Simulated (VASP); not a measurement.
# CdSe: energy above the lowest point against volume scale, fitted and tested on a withheld row

System: CdSe, 1 Cd and 1 Se in the cell, space group F-43m. From the study “CdSe with PBE: from relaxation to properties”.

Method: PBE; plane waves and PAW (Cd, Se) (VASP 6.6.1). Settings shared by all rows: PAW datasets (Cd, Se), PAW release PBE 64, 6×6×6 k-mesh, ENCUT 400 eV, ISMEAR 0, SIGMA 0.05 eV. Semilocal functionals usually underestimate gaps. Spin-orbit coupling is left out; it would split some degenerate bands. No search among competing phases was made, and a listed structure need not be the one stable at ambient conditions. All values are for a static lattice at zero temperature.

Computed values, one withheld:

```csv
volume scale,energy above the lowest point (meV/atom)
0.94,22.13
0.96,10.58
0.98,?
1,0.00
1.02,0.23
1.04,3.47
1.06,9.44
```

Choose a law, fit it, and give the withheld energy above the lowest point (volume scale = 0.98).

**Law.** Energy against volume follows the Birch–Murnaghan form, which is a polynomial in the Eulerian strain: third order, a cubic in t = (V/1)^(−2/3) − 1. In symbols, E = c0 + c1 t + c2 t² + c3 t³, with energy above the lowest point in meV/atom.

**Fit.** Least squares on 6 rows gives c0 = 0.043641, c1 = 112.746, c2 = 9602.08 and c3 = 4287.81.

```csv
volume scale,t,computed,fit,computed − fit
0.94,0.042113,22.13,22.141,-0.011
0.96,0.027588,10.58,10.552,0.028
1,0,0.00,0.044,-0.044
1.02,-0.013115,0.23,0.207,0.023
1.04,-0.025808,3.47,3.456,0.014
1.06,-0.038101,9.44,9.450,-0.010
```

The slope vanishes at t = -0.005894, so the minimum lies at V = 1 × (1 + t)^(−3/2) = 1.009.

**Prediction.** At volume scale = 0.98, t = 0.01356, so the law predicts 3.349 meV/atom. The computed value is 3.32 meV/atom, 0.029 below the prediction. The row lies between fitted rows, so this is an interpolation. The miss is about equal to the rms residual of the fit, 0.025.

Measured cost of this study's runs, whether or not they are used above (VASP, SCF, PBE, CdSe, 2 atoms, k-mesh 6×6×6, cutoff 400 eV): 7 runs, 5.4 to 8 s each, on 2 MPI ranks of Intel Xeon Platinum 8259CL at 2.50GHz (Skylake/Cascade Lake), shared host.

[Lines on the potential files, build, host, timing and source positions are cut from VASP's logs without a mark.]

[Logs are printed without paths, hosts, clocks, repeated set-up lines and the standing remarks that a program may print on its own settings, such as how far it seeks lower states.]

[Hosts, paths, dates, database ids (printed as entryN), source tags and the programs' standing remarks are cut or masked in the printed files.]

[A measured line is paired with the nearest computed mode of its activity, which favours agreement.]

[In band tables of VASP the shares of atoms and orbitals are scaled to a sum of 1 inside the atoms' spheres.]
